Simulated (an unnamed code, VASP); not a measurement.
# Cross-check of BN between VASP and the unnamed code, part 2 of 2

Aim: how closely do two programs agree when they are given the same cell, functional and k mesh? The cell is taken from a series of runs on this material, whose earlier steps may have relaxed, scaled, displaced or heated it; both programs get it as it stands.

VASP 6.6.1 and the unnamed code.

So far: The structure; VASP: zone-centre phonons, PBE with D3(BJ).

## Step 3: unnamed code: zone-centre phonons, PBE with D3(BJ)

Level of this step: the unnamed code beside VASP: Kohn-Sham DFT, plane waves, PBE with D3(BJ) (unnamed code).

The unnamed code runs on its PAW soft_1 files.

The same cell, functional and mesh now go to the unnamed code, which takes its cutoff from its data sets.

The input, input.yaml:

```yaml
crystal:
  lattice:
    - [2.5057811762, 0.0, 0.0]
    - [-1.2528905881, 2.170070155, 0.0]
    - [0.0, 0.0, 6.6148819158]
  atoms:
    - { symbol: B, position: [0.3333333333, 0.6666666667, 0.25] }
    - { symbol: B, position: [0.6666666667, 0.3333333333, 0.75] }
    - { symbol: "N", position: [0.3333333333, 0.6666666667, 0.75] }
    - { symbol: "N", position: [0.6666666667, 0.3333333333, 0.25] }
kpoints:
  mp_grid: { grid: [12, 12, 4] }
hamiltonian:
  xc: pbe
  dispersion: d3bj
  pseudopotentials: { kind: paw, paw: { folder: soft_1 } }
scf:
  occupations: { method: fixed }
output:
  eigenvalues: true
phonons:
  method: dfpt
  dielectric: true
  rigid_motions: translations
  raman: true
```

Launch:

```console
dft run input.yaml --threads 4 --pin off --max-ram 16384MiB --backend cpu --events-out ev --progress --plain --runs-dir out
```

Numbers of over 12 decimals in the logs are rounded to 6 here.

The program printed:

```text
Engine: dft, x86_64-unknown-linux-gnu
Pseudopotentials: kind: paw
Pseudopotential: B, paw, valence charge 3, recommended cutoff 420 eV (normal), soft_1/B.paw
Pseudopotential: N, paw, valence charge 5, recommended cutoff 420 eV (normal), soft_1/N.paw
Functional definition: PBE
  parameter kappa = 0.804
  parameter beta = 0.066725
  exchange = pbe_x(kappa = kappa, mu = beta*pi^2/3)
  correlation = pbe_c(beta = beta)
Crystal: 4 atoms, lattice volume = 35.970 Å³
Basis set: ecut = 420 eV, 713 PW (Γ), exchange–correlation on 36×36×96 points (8 copies of the dense FFT grid, shifted against one another)
Bands: 12, of which v1, the nominal top of the filled ones, is band 8 counted from 1 (7 counted from 0)
Symmetry: 24 space group operations
k-points: 164 of 576 (irreducible under 2 space group operations, time reversal used)
Non-local potential: B, projectors of the file, l = 0: 2, l = 1: 2, l = 2: 1
Non-local potential: N, projectors of the file, l = 0: 2, l = 1: 2, l = 2: 1
PAW form: soft (Blöchl's): semilocal exchange-correlation on the pseudo side does not see the compensation charge
PAW one-centre angular grid: B, 110 points (default); XC on 64 Gauss nodes
PAW one-centre angular grid: N, 110 points (default); XC on 64 Gauss nodes
Initial density: superposition of atomic densities (chi_scale 0.1, normalization cell, long waves kept (reshape's long-wave potential 0.01 eV rms))
Initial wavefunctions: pseudopotential atomic-orbital guess
Functional: x = pbe(κ = 0.804, μ = 0.219515), c = pbe(β = 0.066725)
SCF iter   1: F=—  HF=-1088.037984 eV  |F-HF|=—  |Δ(HF+E_count)|=         —  Δρ=1.46e-1  dr2=7.56e0  ethr=3.10e-3  ⟨swp⟩=4.9  Hψ=10465  notcnv=0  defer=262
preconditioner: auto → none  [insulator: Δε(μ)=5.789 eV  Ē_g=17.003 eV  n_scr=4 (ndim 8)  ℏωp=24.8 eV  f_vac=0.000  ε∞_Penn≈3.1]
SCF iter   2: F=—  HF=-1085.640604 eV  |F-HF|=—  |Δ(HF+E_count)|=    2.40e0  Δρ=6.92e-2  dr2=9.31e-1  ethr=3.10e-3  ⟨swp⟩=3.1  Hψ=5651  notcnv=0  defer=322
SCF iter   3: F=—  HF=-1085.398316 eV  |F-HF|=—  |Δ(HF+E_count)|=   2.42e-1  Δρ=2.31e-2  dr2=1.08e-1  ethr=3.10e-3  ⟨swp⟩=2.4  Hψ=4187  notcnv=0  defer=317
SCF iter   4: F=—  HF=-1085.386645 eV  |F-HF|=—  |Δ(HF+E_count)|=   1.17e-2  Δρ=8.45e-3  dr2=1.44e-2  ethr=6.77e-4  ⟨swp⟩=2.0  Hψ=2846  notcnv=0  defer=326
SCF iter   5: F=—  HF=-1085.386217 eV  |F-HF|=—  |Δ(HF+E_count)|=   4.28e-4  Δρ=1.26e-3  dr2=2.76e-4  ethr=9.03e-5  ⟨swp⟩=2.8  Hψ=3520  notcnv=0  defer=326
SCF iter   6: F=—  HF=-1085.386301 eV  |F-HF|=—  |Δ(HF+E_count)|=   8.41e-5  Δρ=1.52e-4  dr2=5.39e-6  ethr=1.72e-6  ⟨swp⟩=2.7  Hψ=3462  notcnv=0  defer=326
SCF iter   7: F=—  HF=-1085.386302 eV  |F-HF|=—  |Δ(HF+E_count)|=   5.89e-7  Δρ=7.83e-6  dr2=1.50e-8  ethr=3.37e-8  ⟨swp⟩=2.9  Hψ=3246  notcnv=0  defer=40
SCF iter   8: F=—  HF=-1085.386302 eV  |F-HF|=—  |Δ(HF+E_count)|=   1.82e-7  Δρ=7.16e-7  dr2=1.43e-10  ethr=9.39e-11  ⟨swp⟩=2.1  Hψ=3109  notcnv=0  defer=3
SCF iter   9: F=-1085.386302 eV  HF=-1085.386302 eV  |F-HF|=6.82e-13  |Δ(HF+E_count)|=  2.82e-11  Δρ=3.17e-8  dr2=1.48e-13  ethr=1.00e-12  ⟨swp⟩=8.0  Hψ=12445  notcnv=0
SCF 1 converged in 9 iterations: F = -1085.386302 eV  dr2 = 1.48e-13
  greatest PAW one-centre occupation: 0.800 electrons in one spin orbital (limit 2), on the N atom at site 3 (counted from 0), in its partial waves of l = 0
DFPT response loops at Γ: preconditioner auto → Resta (q_TF=auto, 2.384 Å⁻¹)  ε∞=3.7 (no band partly filled); β = 1.00, the filter's whole step (`scf.mixing.beta` (0.50) is not read by the response loops at its default; to damp them type it under 1.00, their step now; it binds the ground state too); Broyden in place of MSR1
── the response to a field inside a basis, on 16×16×6 k-points: an SCF that follows is theirs, and a resumed run solves both again ──
Bands: 9, of which v1, the nominal top of the filled ones, is band 8 counted from 1 (7 counted from 0)
k-points: 216 of 1536 (irreducible under 8 space group operations)
Initial density: handed on by an earlier stage of this run
Initial wavefunctions: pseudopotential atomic-orbital guess (no wavefunctions were taken with the density)
Eigensolver: Dense (216 Hₖ)
SCF iter   1: F=—  HF=-1085.387978 eV  |F-HF|=—  |Δ(HF+E_count)|=         —  Δρ=2.57e-4  dr2=3.03e-6  ethr=1.00e-1
preconditioner: auto → none  [insulator: Δε(μ)=4.283 eV  Ē_g=13.239 eV  n_scr=4 (ndim 8)  ℏωp=24.8 eV  f_vac=0.019  ε∞_Penn≈4.5]
SCF iter   2: F=—  HF=-1085.387983 eV  |F-HF|=—  |Δ(HF+E_count)|=   4.93e-6  Δρ=1.25e-4  dr2=7.82e-7  ethr=1.89e-8
SCF iter   3: F=—  HF=-1085.387985 eV  |F-HF|=—  |Δ(HF+E_count)|=   1.87e-6  Δρ=3.77e-5  dr2=2.76e-7  ethr=4.89e-9
SCF iter   4: F=—  HF=-1085.387984 eV  |F-HF|=—  |Δ(HF+E_count)|=   2.09e-8  Δρ=4.09e-6  dr2=1.90e-9  ethr=1.73e-9
SCF iter   5: F=-1085.387984 eV  HF=-1085.387984 eV  |F-HF|=8.87e-12  |Δ(HF+E_count)|=   1.44e-9  Δρ=3.37e-7  dr2=1.54e-11  ethr=1.19e-11
SCF 1 converged in 5 iterations: F = -1085.387984 eV  dr2 = 1.54e-11
  greatest PAW one-centre occupation: 0.799 electrons in one spin orbital (limit 2), on the N atom at site 3 (counted from 0), in its partial waves of l = 0
DFPT response loops at Γ: mixed as the last ones told, above
DFPT response loops at Γ: mixed as the last ones told, above
DFPT response loops at Γ: mixed as the last ones told, above
SCF converged after 9 iterations
Free energy (F): -1085.386302 eV
Harris-Foulkes:  -1085.386302 eV  (|F-HF|=6.82e-13)
Internal energy: -1085.386302 eV  (E = F + TS)
E sigma→0 (E₀):  -1085.386302 eV
Fermi energy:    4.764834 eV
--- Per-component energies (eV) ---
  E_band       = -37.519926
  E_kinetic    = 362.783222
  E_local      = -655.402091  (includes V_loc(G=0)·N_el)
  E_nonlocal   = 86.189304
  E_hartree    = 221.695951
  E_xc         = -183.991750
  E_vxc        = -226.934907  (∫ρ·V_xc dr)
  E_paw        = -414.048310  (= ΣΔE_a)
  E_vpaw       = -47.549177  (= ΣTr[D̂ρ^β])
  E_aug_tail   = 0.001819  (compensation charges beyond the density's cutoff)
  E_ewald      = -502.047928
  E_disp       = -0.566519  (pairwise vdW)
  E_smearing   = -0.000000  (= −TS)
  E_closure    = -0.000000  (closes the sum)
  Σ components = -1085.386302   (vs F -1085.386302, Δ=0.00e0)
--- Band table (eV; the first three rows and the last of 164) ---
  k-point 0: bands = [... 4 lower, 3.4346, 3.4346, 3.4726, 3.4726, 10.0519, 15.1209, 16.3193, 16.3193]
  k-point 1: bands = [... 4 lower, 3.4403, 3.4403, 3.4676, 3.4676, 10.7584, 14.2300, 16.3376, 16.3376]
  k-point 2: bands = [... 4 lower, 3.4538, 3.4538, 3.4538, 3.4538, 12.4339, 12.4339, 16.3823, 16.3823]
  k-point 163: bands = [... 4 lower, -1.0867, -1.0867, 3.6397, 3.6397, 10.4574, 10.4574, 16.8738, 16.8738]
--- Phonons (Γ-DFPT): 4 representative perturbations + reference, on 164 of 576 k-points (Σ response iterations 12) ---
  k mesh reduced under 2 symmetry operations, with k and −k counted as one. Each operation leaves every solved perturbation unchanged. A smaller set is not considered because the run solves the response to a homogeneous field
  ASR residual: 1.252e-5 → 0.000e0 eV/Å²; symmetrization residual: 9.890e-7 eV/Å²
  pairwise dispersion correction: d3bj (s6 = 1.0, s8 = 0.7875, a1 = 0.4289, a2_bohr = 4.4407), with the weights of each atom's references fixed at the reference crystal's, and the forces and stress that the weights' published response gives there kept as a pressure on the atom's counted neighbours (hamiltonian.dispersion)
  ASR residual per site (eV/Å²): 1.25e-5 1.25e-5 6.37e-6 6.37e-6
  Γ frequencies (cm⁻¹): 0.00 0.00 0.00 46.24 46.24 118.77 743.22 795.54 1354.53 1354.53 1354.56 1354.56
  ε∞ (high-frequency dielectric tensor):
        4.762150    -0.000000     0.000000
        0.000000     4.762150     0.000000
        0.000000     0.000000     2.709232
  ε⁰ (static dielectric tensor: ions relaxed, cell fixed):
        6.565696    -0.000000    -0.000000
       -0.000000     6.565696     0.000000
       -0.000000     0.000000     3.169541
  ε⁰ − ε∞ (ionic part):
        1.803546    -0.000000    -0.000000
       -0.000000     1.803546     0.000000
       -0.000000     0.000000     0.460309
  softest optical mode at Γ: 46.24 cm⁻¹; the repairs (sum rule, projections) moved no ω² at Γ by more than (0.78 cm⁻¹)²
  Born effective charges Z* (e; rows j = field, columns β = displacement):
    site 0:
         2.71653   -0.00000    0.00000
        -0.00000    2.71653    0.00000
         0.00000    0.00000    0.75300
    site 1:
         2.71653   -0.00000    0.00000
        -0.00000    2.71653    0.00000
         0.00000    0.00000    0.75300
    site 2:
        -2.71653    0.00000   -0.00000
         0.00000   -2.71653   -0.00000
         0.00000   -0.00000   -0.75300
    site 3:
        -2.71653    0.00000   -0.00000
         0.00000   -2.71653   -0.00000
         0.00000   -0.00000   -0.75300
  Z* charge neutrality: 1.958e-5 e pre-enforcement
  k-mesh period / interband length: 30.1 Å / 1.33 Å = 22.56 at k = (0.0000, -0.5000, 0.2500), direct gap 4.913 eV — 14 or more, which is no proof of convergence
  Raman tensors (in the event stream and the table raman_tensors.tsv): an entry may err by 7.9e-4 Å², one of the second-order susceptibility by 3.0e-20 pm/V (basis, points and sum rule); their sum over the sites missed zero by 2.665e-15 Å² ahead of its enforcement
  optical modes at Γ without the LO–TO term, one row a degenerate level:
      ω (cm⁻¹)  modes    IR ((D/Å)²/amu)  static Raman (Å⁴/amu)  depolarisation
         46.24      2             0.0000                 0.0582           0.750
        118.77      1             0.0000                 0.0000               —
        743.22      1             4.2880                 0.0000               —
        795.54      1             0.0000                 0.0000               —
       1354.53      2             0.0000               660.8294           0.750
       1354.56      2           111.6169                 0.0000               —
  optical modes at Γ + LO–TO along q̂ = [1.0000, 0.0000, 0.0000]:
      ω (cm⁻¹)  modes    IR ((D/Å)²/amu)  static Raman (Å⁴/amu)  depolarisation
         46.24      2             0.0000                 0.0582           0.750
        118.77      1             0.0000                 0.0000               —
        743.22      1             4.2880                 0.0000               —
        795.54      1             0.0000                 0.0000               —
       1354.53      2             0.0000               660.8294           0.750
       1354.56      1            55.8084                 0.0000               —
       1590.51      1            55.8084                 0.0000               —
  optical modes at Γ + LO–TO along q̂ = [0.0000, 1.0000, 0.0000]:
      ω (cm⁻¹)  modes    IR ((D/Å)²/amu)  static Raman (Å⁴/amu)  depolarisation
         46.24      2             0.0000                 0.0582           0.750
        118.77      1             0.0000                 0.0000               —
        743.22      1             4.2880                 0.0000               —
        795.54      1             0.0000                 0.0000               —
       1354.53      2             0.0000               660.8294           0.750
       1354.56      1            55.8084                 0.0000               —
       1590.51      1            55.8084                 0.0000               —
  optical modes at Γ + LO–TO along q̂ = [0.0000, 0.0000, 1.0000]:
      ω (cm⁻¹)  modes    IR ((D/Å)²/amu)  static Raman (Å⁴/amu)  depolarisation
         46.24      2             0.0000                 0.0582           0.750
        118.77      1             0.0000                 0.0000               —
        795.54      1             0.0000                 0.0000               —
        803.88      1             4.2880                 0.0000               —
       1354.53      2             0.0000               660.8294           0.750
       1354.56      2           111.6169                 0.0000               —
```

Elapsed: 1.9 min, on 4 threads of Intel Xeon Platinum 8259CL at 2.50GHz (Skylake/Cascade Lake), shared host; peak memory 1.5 GiB.

Reading the cycles: dr2 is the Hartree energy of the density residual (eV), the measure of convergence; HF is the Harris–Foulkes estimate of the energy, which meets the free energy F at convergence.

## Step 4: Side by side

Known differences besides the potentials themselves: fixed occupations in the unnamed code, narrow Gaussian smearing in VASP; the cutoff is 420 eV in the unnamed code and 600 eV in VASP; the unnamed code takes the dispersion share of the force constants at frozen C6 weights, VASP differentiates the full forces; VASP uses finite displacements, the unnamed code perturbation theory. Total energies have different zeros and are not compared.

The two programs side by side:

| quantity | unnamed code | VASP | difference |
| --- | --- | --- | --- |
| optical mode 1 to 2 (cm⁻¹) | 46.2 | 45.4 | +0.9 |
| optical mode 3 (cm⁻¹) | 118.8 | 119.0 | -0.18 % |
| optical mode 4 (cm⁻¹) | 743.2 | 743.6 | -0.05 % |
| optical mode 5 (cm⁻¹) | 795.5 | 796.3 | -0.10 % |
| optical mode 6 to 9 (cm⁻¹) | 1354.5 | 1354.2 | +0.02 % |

Modes are paired by rising frequency, not by their patterns, so a pair may set unlike modes beside each other; they are those without the splitting of longitudinal modes.

## Step 5: Outcome

```yaml
r_m_s_difference_of_the_optical_zone_centre_modes_each_program_s_sorted_by_frequency_zone_centre_phonons_pbe_with_d3_bj: 0.55 cm⁻¹
```

**Reading.** The r.m.s. difference of the optical zone-centre modes, each program's sorted by frequency is 0.55 cm⁻¹ (zone-centre phonons, PBE with D3(BJ)). Such differences can come from data sets, numerical settings and the points named under the comparisons, not from the functional's error against experiment.

[Lines on the potential files, build, host, timing and source positions are cut from VASP's logs without a mark.]

[Logs are printed without paths, hosts, clocks, repeated set-up lines and the standing remarks that a program may print on its own settings, such as how far it seeks lower states.]

[Hosts, paths, dates, database ids (printed as entryN), source tags and the programs' standing remarks are cut or masked in the printed files.]

[VASP runs that did not converge can be left out without a line of their own.]
